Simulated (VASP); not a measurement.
# Which magnetic order does CaIrO3 take?, part 3 of 3

Wanted: the lowest of several collinear orders of CaIrO3. The start is a cell from a database of measured crystal structures.

VASP 6.6.1, plane waves and PAW; the level of theory is named at each step.

Still holding for the runs below: The magnetic state follows from one typed start and may not be the lowest.

So far, largest spin moment in the PAW sphere (μB): step 2 (magnetic order, 10 atoms, start order ferro, PBE, DFT+U, from parallel moments) 0.637; step 3 (magnetic order, 10 atoms, start order antiferro) 0.579.

## Step 4: Magnetic order, 20 atoms, start order antiferro q=(1/2,1/2,0)

Level of this step: PBE, DFT+U (Ir d 2 eV), spin-polarised, from moments of both signs; plane waves and PAW (Ca_sv, Ir, O) (VASP).

System of this step: CaIrO3. It takes space group Cmcm (No. 63, orthorhombic). Conventional cell: a = 3.147 Å, b = 9.869 Å, c = 7.302 Å, α = 90.00°, β = 90.00°, γ = 90.00°. Nearest to Ca lie 8 O at 2.33 to 2.51 Å. Nearest to Ir lie 6 O at 1.97 to 2.05 Å. Nearest to O lie 2 Ir at 1.97 Å and 2 Ca at 2.33 Å. O has 2 Ir at 2.05 Å and 3 Ca at 2.46 to 2.51 Å nearest. Farther neighbours and most contacts between anions are not listed.

File INCAR:

```
SYSTEM = CaIrO3
PREC = Normal
ENCUT = 480
EDIFF = 1E-06
NELM = 150
ISMEAR = -1
SIGMA = 0.02
LREAL = Auto
ALGO = Normal
GGA = PE
NBANDS = 94
ISPIN = 2
MAGMOM = 0 0 0 0 1 -1 -1 1 0 0 0 0 0 0 0 0 0 0 0 0
LDAU = .TRUE.
LDAUTYPE = 2
LDAUL = -1 2 -1
LDAUU = 0 2 0
LDAUJ = 0 0 0
LDAUPRINT = 1
LASPH = .TRUE.
LMAXMIX = 4
LORBIT = 11
LWAVE = .FALSE.
LCHARG = .FALSE.
KPAR = 4
AMIX = 0.2
BMIX = 1E-04
AMIX_MAG = 0.8
BMIX_MAG = 1E-04
```

File POSCAR:

```
CaIrO3
1.0
    3.1466000000     -9.8690000000      0.0000000000
    3.1466000000      0.0000000000      0.0000000000
    0.0000000000      0.0000000000      7.3019000000
Ca Ir O
4 4 12
Direct
    0.7498000000      0.7502000000      0.2500000000
    0.2498000000      0.7502000000      0.2500000000
    0.2502000000      0.2498000000      0.7500000000
    0.7502000000      0.2498000000      0.7500000000
    0.0000000000      0.0000000000      0.0000000000
    0.5000000000      0.0000000000      0.0000000000
    0.0000000000      0.0000000000      0.5000000000
    0.5000000000      0.0000000000      0.5000000000
    0.4244000000      0.0756000000      0.2500000000
    0.9244000000      0.0756000000      0.2500000000
    0.5756000000      0.9244000000      0.7500000000
    0.0756000000      0.9244000000      0.7500000000
    0.1276000000      0.3724000000      0.4495000000
    0.6276000000      0.3724000000      0.4495000000
    0.8724000000      0.6276000000      0.9495000000
    0.3724000000      0.6276000000      0.9495000000
    0.8724000000      0.6276000000      0.5505000000
    0.3724000000      0.6276000000      0.5505000000
    0.1276000000      0.3724000000      0.0505000000
    0.6276000000      0.3724000000      0.0505000000
```

File KPOINTS:

```
Automatic mesh
0
Gamma
4 8 4
0 0 0
```

Potentials, in the order of the species: Ca_sv, Ir and O (PBE family, release 64).

Command:

```sh
> mpirun -np 4 vasp_std
```

What it wrote:

```text
[banner, memory and clock lines left out]
running    4 mpi-ranks, on    1 nodes
[...]
LDA part: xc-table for (Slater+PW92), standard interpolation
 POSCAR, INCAR and KPOINTS ok, starting setup
[...]
entering main loop
       N       E                     dE             d eps       ncg     rms          rms(c)
DAV:   1     0.170910795358E+04    0.17091E+04   -0.70516E+04 14744   0.152E+03
DAV:   2     0.802865693660E+02   -0.16288E+04   -0.15449E+04 15012   0.472E+02
DAV:   3    -0.142637522569E+03   -0.22292E+03   -0.21757E+03 20180   0.169E+02
DAV:   4    -0.153747593605E+03   -0.11110E+02   -0.11002E+02 21080   0.394E+01
[...]
DAV:  17    -0.129207339007E+03   -0.81442E-05   -0.26497E-05 18080   0.254E-02    0.689E-02
DAV:  18    -0.129207337711E+03    0.12954E-05   -0.11639E-05 17504   0.145E-02    0.279E-02
DAV:  19    -0.129207337684E+03    0.26719E-07   -0.48374E-06 14464   0.958E-03
   1 F= -.12920734E+03 E0= -.12920387E+03  d E =-.693723E-02  mag=     0.0000
```

Run time: 2.9 min. Hardware: 4 MPI ranks of Intel Xeon 6975P-C (Granite Rapids), shared host; peak memory 3.4 GiB; 11 min of CPU time.

From OUTCAR (step 4):

```text
  Total       10.0771237      5.4342163      5.1279877      0.0000000     -0.0000000      0.0000000
  in kB       71.2027233     38.3969683     36.2332249      0.0000000     -0.0000000      0.0000000
  external PRESSURE =      48.6109722 kB  Pullay stress =       0.0000000 kB

 POSITION                                       TOTAL-FORCE (eV/Angst)
 -----------------------------------------------------------------------------------
      4.71990     -7.39978      1.82547        -0.000000      0.162800      0.000000
      3.14660     -2.46528      1.82547        -0.000000      0.162800     -0.000000
      1.57330     -2.46922      5.47642         0.000000     -0.162800     -0.000000
      3.14660     -7.40372      5.47642         0.000000     -0.162800      0.000000
      0.00000      0.00000      0.00000        -0.000000      0.000000      0.000000
      1.57330     -4.93450      0.00000         0.000000      0.000000      0.000000
      0.00000      0.00000      3.65095        -0.000000      0.000000      0.000000
      1.57330     -4.93450      3.65095         0.000000      0.000000     -0.000000
      1.57330     -4.18840      1.82547        -0.000000      0.184484      0.000000
      3.14660     -9.12290      1.82547        -0.000000      0.184484      0.000000
      4.71990     -5.68060      5.47642         0.000000     -0.184484      0.000000
      3.14660     -0.74610      5.47642         0.000000     -0.184484      0.000000
      1.57330     -1.25928      3.28220        -0.000000     -0.099389      0.037681
      3.14660     -6.19378      3.28220        -0.000000     -0.099389      0.037681
[...]
-----------------------------------------------------------------------------------
    total drift:                               -0.000000     -0.000000     -0.000000

  FREE ENERGIE OF THE ION-ELECTRON SYSTEM (eV)
  ---------------------------------------------------
  free  energy   TOTEN  =      -129.2073376844 eV

  energy  without entropy=     -129.2004004514  energy(sigma->0) =     -129.20386907

 magnetization (x)
# of ion       s       p       d       tot
------------------------------------------
    1        0.000   0.000   0.000   0.000
    2        0.000   0.000   0.000   0.000
    3        0.000   0.000   0.000   0.000
    4        0.000   0.000   0.000   0.000
    5        0.004   0.003   0.569   0.577
    6       -0.004  -0.003  -0.569  -0.577
    7       -0.004  -0.003  -0.569  -0.577
    8        0.004   0.003   0.569   0.577
    9        0.000   0.000   0.000   0.000
   10        0.000   0.000   0.000   0.000
   11        0.000   0.000   0.000   0.000
   12        0.000   0.000   0.000   0.000
   13       -0.001  -0.055   0.000  -0.055
[...]
--------------------------------------------------
tot          0.000   0.000   0.000   0.000

[... 3 further parts left out ...]
[key lines of the parts left out:]
E-fermi :   5.3465
```

Spin moment in the PAW sphere by atom:

```csv
atom,spin moment in the PAW sphere (μB)
Ca1,0.000
Ca2,0.000
Ca3,0.000
Ca4,0.000
Ir5,0.577
Ir6,-0.577
Ir7,-0.577
Ir8,0.577
O9,0.000
O10,0.000
O11,0.000
O12,0.000
O13,-0.055
O14,0.055
O15,0.055
O16,-0.055
O17,-0.055
O18,0.055
O19,0.055
O20,-0.055
```

The largest moment at the end is 0.58 μB, and the moments of the cell sum to 0.00 μB.

## Step 5: Magnetic order, 20 atoms, start order antiferro q=(0,1/2,0)

INCAR is that of step 4.

File POSCAR:

```
CaIrO3
1.0
    1.5733000000     -4.9345000000      0.0000000000
    3.1466000000      9.8690000000      0.0000000000
    0.0000000000      0.0000000000      7.3019000000
Ca Ir O
4 4 12
Direct
    0.2498000000      0.3751000000      0.2500000000
    0.2498000000      0.8751000000      0.2500000000
    0.7502000000      0.1249000000      0.7500000000
    0.7502000000      0.6249000000      0.7500000000
    0.0000000000      0.0000000000      0.0000000000
    0.0000000000      0.5000000000      0.0000000000
    0.0000000000      0.0000000000      0.5000000000
    0.0000000000      0.5000000000      0.5000000000
    0.9244000000      0.0378000000      0.2500000000
    0.9244000000      0.5378000000      0.2500000000
    0.0756000000      0.4622000000      0.7500000000
    0.0756000000      0.9622000000      0.7500000000
    0.6276000000      0.1862000000      0.4495000000
    0.6276000000      0.6862000000      0.4495000000
    0.3724000000      0.3138000000      0.9495000000
    0.3724000000      0.8138000000      0.9495000000
    0.3724000000      0.3138000000      0.5505000000
    0.3724000000      0.8138000000      0.5505000000
    0.6276000000      0.1862000000      0.0505000000
    0.6276000000      0.6862000000      0.0505000000
```

File KPOINTS:

```
Automatic mesh
0
Gamma
8 4 4
0 0 0
```

Command:

```sh
> mpirun -np 4 vasp_std
```

What it wrote:

```text
[banner, memory and clock lines left out]
running    4 mpi-ranks, on    1 nodes
[...]
LDA part: xc-table for (Slater+PW92), standard interpolation
|                                                                             |
|           W    W    AA    RRRRR   N    N  II  N    N   GGGG   !!!           |
|           W    W   A  A   R    R  NN   N  II  NN   N  G    G  !!!           |
|           W    W  A    A  R    R  N N  N  II  N N  N  G       !!!           |
|           W WW W  AAAAAA  RRRRR   N  N N  II  N  N N  G  GGG   !            |
|           WW  WW  A    A  R   R   N   NN  II  N   NN  G    G                |
|           W    W  A    A  R    R  N    N  II  N    N   GGGG   !!!           |
|                                                                             |
|     Your reciprocal lattice and k-lattice belong to different lattice       |
|     classes:                                                                |
|                                                                             |
|        The reciprocal lattice is simple monoclinic,                         |
|        whereas your k-lattice is base centered orthorhombic.                |
|                                                                             |
|     Results are often still useful ...                                      |
|                                                                             |

 POSCAR, INCAR and KPOINTS ok, starting setup
[...]
entering main loop
       N       E                     dE             d eps       ncg     rms          rms(c)
DAV:   1     0.171066179646E+04    0.17107E+04   -0.70488E+04 20368   0.152E+03
DAV:   2     0.809125961362E+02   -0.16297E+04   -0.15460E+04 20826   0.472E+02
DAV:   3    -0.142522195392E+03   -0.22343E+03   -0.21794E+03 27996   0.169E+02
DAV:   4    -0.153736179856E+03   -0.11214E+02   -0.11104E+02 29864   0.393E+01
[...]
DAV:  17    -0.129268815970E+03    0.26801E-05   -0.35393E-05 26408   0.293E-02    0.475E-02
DAV:  18    -0.129268814962E+03    0.10074E-05   -0.38304E-06 20680   0.822E-03    0.208E-02
DAV:  19    -0.129268813989E+03    0.97276E-06   -0.29885E-06 18200   0.822E-03
   1 F= -.12926881E+03 E0= -.12926880E+03  d E =-.377887E-04  mag=    -0.0000
```

It took 6.4 min on 4 MPI ranks; peak memory 4.6 GiB.

Parts of OUTCAR (step 5):

```text
  Total       10.8697264      5.0034999      5.6651878     -0.0196832      0.0000000      0.0000000
  in kB       76.8030783     35.3536213     40.0289617     -0.1390773      0.0000000      0.0000000
  external PRESSURE =      50.7285538 kB  Pullay stress =       0.0000000 kB

 POSITION                                       TOTAL-FORCE (eV/Angst)
 -----------------------------------------------------------------------------------
      1.57330      2.46922      1.82547        -0.000246      0.117150     -0.000000
      3.14660      7.40372      1.82547        -0.000246      0.117150     -0.000000
      1.57330     -2.46922      5.47642         0.000246     -0.117150     -0.000000
      3.14660      2.46528      5.47642         0.000246     -0.117150     -0.000000
      0.00000      0.00000      0.00000         0.000000     -0.000000     -0.000000
      1.57330      4.93450      0.00000         0.000000     -0.000000     -0.000000
      0.00000      0.00000      3.65095         0.000000     -0.000000     -0.000000
      1.57330      4.93450      3.65095         0.000000     -0.000000     -0.000000
      1.57330     -4.18840      1.82547        -0.000846      0.294583     -0.000000
      3.14660      0.74610      1.82547        -0.000846      0.294583     -0.000000
      1.57330      4.18840      5.47642         0.000846     -0.294583     -0.000000
      3.14660      9.12290      5.47642         0.000846     -0.294583     -0.000000
      1.57330     -1.25928      3.28220         0.001678     -0.048585      0.067847
      3.14660      3.67522      3.28220         0.001678     -0.048585      0.067847
[...]
-----------------------------------------------------------------------------------
    total drift:                                0.000000      0.000000      0.000000

  FREE ENERGIE OF THE ION-ELECTRON SYSTEM (eV)
  ---------------------------------------------------
  free  energy   TOTEN  =      -129.2688139894 eV

  energy  without entropy=     -129.2687762008  energy(sigma->0) =     -129.26879510

 magnetization (x)
# of ion       s       p       d       tot
------------------------------------------
    1        0.000   0.000   0.000   0.000
    2        0.000   0.000   0.000   0.000
    3        0.000   0.000   0.000   0.000
    4        0.000   0.000   0.000   0.000
    5        0.006   0.005   0.602   0.613
    6       -0.006  -0.005  -0.602  -0.613
    7       -0.006  -0.005  -0.602  -0.613
    8        0.006   0.005   0.602   0.613
    9        0.000   0.000   0.000   0.000
   10        0.000   0.000   0.000   0.000
   11        0.000   0.000   0.000   0.000
   12        0.000   0.000   0.000   0.000
   13        0.000   0.000   0.000   0.000
[...]
--------------------------------------------------
tot          0.000   0.000  -0.000  -0.000

[... 3 further parts left out ...]
[key lines of the parts left out:]
E-fermi :   5.4257
```

The gap is read on the k-mesh alone, so it is an upper bound where the band edges lie off the mesh.

The largest moment at the end is 0.61 μB, and the moments of the cell sum to 0.00 μB.

## Step 6: Magnetic order, 20 atoms, start order antiferro q=(0,0,1/2)

INCAR, as its differences from that of step 5:

```diff
@@ -12,3 +12,3 @@
 ISPIN = 2
-MAGMOM = 0 0 0 0 1 -1 -1 1 0 0 0 0 0 0 0 0 0 0 0 0
+MAGMOM = 0 0 0 0 1 -1 1 -1 0 0 0 0 0 0 0 0 0 0 0 0
 LDAU = .TRUE.
```

File POSCAR:

```
CaIrO3
1.0
    1.5733000000     -4.9345000000      0.0000000000
    1.5733000000      4.9345000000      0.0000000000
    0.0000000000      0.0000000000     14.6038000000
Ca Ir O
4 4 12
Direct
    0.2498000000      0.7502000000      0.1250000000
    0.2498000000      0.7502000000      0.6250000000
    0.7502000000      0.2498000000      0.3750000000
    0.7502000000      0.2498000000      0.8750000000
    0.0000000000      0.0000000000      0.0000000000
    0.0000000000      0.0000000000      0.5000000000
    0.0000000000      0.0000000000      0.2500000000
    0.0000000000      0.0000000000      0.7500000000
    0.9244000000      0.0756000000      0.1250000000
    0.9244000000      0.0756000000      0.6250000000
    0.0756000000      0.9244000000      0.3750000000
    0.0756000000      0.9244000000      0.8750000000
    0.6276000000      0.3724000000      0.2247500000
    0.6276000000      0.3724000000      0.7247500000
    0.3724000000      0.6276000000      0.4747500000
    0.3724000000      0.6276000000      0.9747500000
    0.3724000000      0.6276000000      0.2752500000
    0.3724000000      0.6276000000      0.7752500000
    0.6276000000      0.3724000000      0.0252500000
    0.6276000000      0.3724000000      0.5252500000
```

File KPOINTS:

```
Automatic mesh
0
Gamma
8 8 2
0 0 0
```

Command:

```sh
> mpirun -np 4 vasp_std
```

What it wrote:

```text
[... set-up lines as in an earlier step ...]
 entering main loop
       N       E                     dE             d eps       ncg     rms          rms(c)
DAV:   1     0.171348246476E+04    0.17135E+04   -0.70508E+04 15880   0.152E+03
DAV:   2     0.813387388051E+02   -0.16321E+04   -0.15486E+04 16182   0.472E+02
DAV:   3    -0.142414171567E+03   -0.22375E+03   -0.21838E+03 21832   0.169E+02
DAV:   4    -0.153723131007E+03   -0.11309E+02   -0.11192E+02 23200   0.394E+01
[...]
DAV:  17    -0.129219748316E+03    0.47532E-05   -0.32979E-05 20944   0.320E-02    0.317E-02
DAV:  18    -0.129219749973E+03   -0.16576E-05   -0.12880E-05 19104   0.146E-02    0.136E-02
DAV:  19    -0.129219749804E+03    0.16924E-06   -0.32399E-06 14384   0.105E-02
   1 F= -.12921975E+03 E0= -.12921541E+03  d E =-.867522E-02  mag=     0.0000
```

Elapsed: 4.9 min, on 4 MPI ranks; peak memory 3.9 GiB; 20 min of CPU time.

From OUTCAR (step 6):

```text
  Total        9.0294431      4.0288944      7.4429648      0.0000000      0.0000000      0.0000000
  in kB       63.8000441     28.4672755     52.5903404      0.0000000      0.0000000      0.0000000
  external PRESSURE =      48.2858867 kB  Pullay stress =       0.0000000 kB

 POSITION                                       TOTAL-FORCE (eV/Angst)
 -----------------------------------------------------------------------------------
      1.57330      2.46922      1.82547         0.000000      0.075563      0.000000
      1.57330      2.46922      9.12738         0.000000      0.075563      0.000000
      1.57330     -2.46922      5.47642         0.000000     -0.022810      0.000000
      1.57330     -2.46922     12.77832         0.000000     -0.022810      0.000000
      0.00000      0.00000      0.00000         0.000000     -0.037572     -0.112504
      0.00000      0.00000      7.30190         0.000000     -0.037572     -0.112504
      0.00000      0.00000      3.65095         0.000000     -0.037572      0.112504
      0.00000      0.00000     10.95285         0.000000     -0.037572      0.112504
      1.57330     -4.18840      1.82547         0.000000      0.307885      0.000000
      1.57330     -4.18840      9.12738         0.000000      0.307885      0.000000
      1.57330      4.18840      5.47642         0.000000     -0.369734      0.000000
      1.57330      4.18840     12.77832         0.000000     -0.369734      0.000000
      1.57330     -1.25928      3.28220         0.000000      0.045517     -0.054065
      1.57330     -1.25928     10.58410         0.000000      0.045517     -0.054065
[...]
-----------------------------------------------------------------------------------
    total drift:                                0.000000     -0.000293      0.000000

  FREE ENERGIE OF THE ION-ELECTRON SYSTEM (eV)
  ---------------------------------------------------
  free  energy   TOTEN  =      -129.2197498041 eV

  energy  without entropy=     -129.2110745800  energy(sigma->0) =     -129.21541219

 magnetization (x)
# of ion       s       p       d       tot
------------------------------------------
    1        0.003   0.002   0.002   0.007
    2       -0.003  -0.002  -0.002  -0.007
    3        0.000   0.000   0.000   0.000
    4        0.000   0.000   0.000   0.000
    5        0.004   0.002   0.586   0.591
    6       -0.004  -0.002  -0.586  -0.591
    7        0.004   0.002   0.586   0.591
    8       -0.004  -0.002  -0.586  -0.591
    9        0.002   0.133   0.000   0.135
   10       -0.002  -0.133   0.000  -0.135
   11        0.000   0.000   0.000   0.000
   12        0.000   0.000   0.000   0.000
   13        0.001   0.075   0.000   0.077
[...]
--------------------------------------------------
tot          0.000   0.000  -0.000  -0.000

[... 3 further parts left out ...]
[key lines of the parts left out:]
E-fermi :   5.3102
```

Spin moment in the PAW sphere by atom:

```csv
atom,spin moment in the PAW sphere (μB)
Ca1,0.007
Ca2,-0.007
Ca3,0.000
Ca4,0.000
Ir5,0.591
Ir6,-0.591
Ir7,0.591
Ir8,-0.591
O9,0.135
O10,-0.135
O11,0.000
O12,0.000
O13,0.077
O14,-0.077
O15,-0.072
O16,0.072
O17,0.072
O18,-0.072
O19,0.077
O20,-0.077
```

The largest moment at the end is 0.59 μB, and the moments of the cell sum to 0.00 μB.

## Step 7: Summary

This step: collinear magnetic orders, PBE, DFT+U (Ir d 2 eV); plane waves and PAW (VASP 6.6.1).

No new run; the numbers come from the runs before.

This step gave:

| Property | Result |
| --- | --- |
| mean moment in the lowest run | 0.613 μB |

Orders, by row:

```csv
order,signs,energy above the lowest (meV/magnetic atom),total moment (μB),mean moment on carriers (μB),gap on the mesh (eV),"signs at the end, of the atoms given a moment"
ferro,++,20.65,2,0.637,0,++
antiferro,+-,18.3,0,0.579,0,+-
"antiferro q=(1/2,1/2,0)",+--+,16.23,0,0.577,0,+--+
"antiferro q=(0,1/2,0)",+--+,0,0,0.613,0.2903,+--+
"antiferro q=(0,0,1/2)",+-+-,13.35,0,0.591,0,+-+-
```

## Step 8: Results

```yaml
lowest_order: antiferro q=(0,1/2,0)
mean_moment_in_the_lowest_run: 0.613 μB
```

**Reading.** The lowest run started as antiferro q=(0,1/2,0) and holds 0.61 μB on average over the atoms that were given a moment; the next state, from antiferro q=(0,0,1/2), lies 13.3 meV a magnetic atom higher. It ends with the signs +--+ and a net moment of 0.00 μB a cell: opposed moments that cancel. The cell was not relaxed for each state; their pressures run from 4.8 to 5.1 GPa, which can move the order. On this k mesh the moments and energy differences of a metal are not converged, and no denser mesh was tried, so the order found is tentative. Only these collinear orders were tried, and their comparison leaves spin-orbit coupling out.

[Lines on the potential files, build, host, timing and source positions are cut from VASP's logs without a mark.]

[Logs are printed without paths, hosts, clocks, repeated set-up lines and the standing remarks that a program may print on its own settings, such as how far it seeks lower states.]

[Hosts, paths, dates, database ids (printed as entryN), source tags and the programs' standing remarks are cut or masked in the printed files.]

[Runs that stopped without an error message from VASP are left out.]

[In band tables of VASP the shares of atoms and orbitals are scaled to a sum of 1 inside the atoms' spheres.]
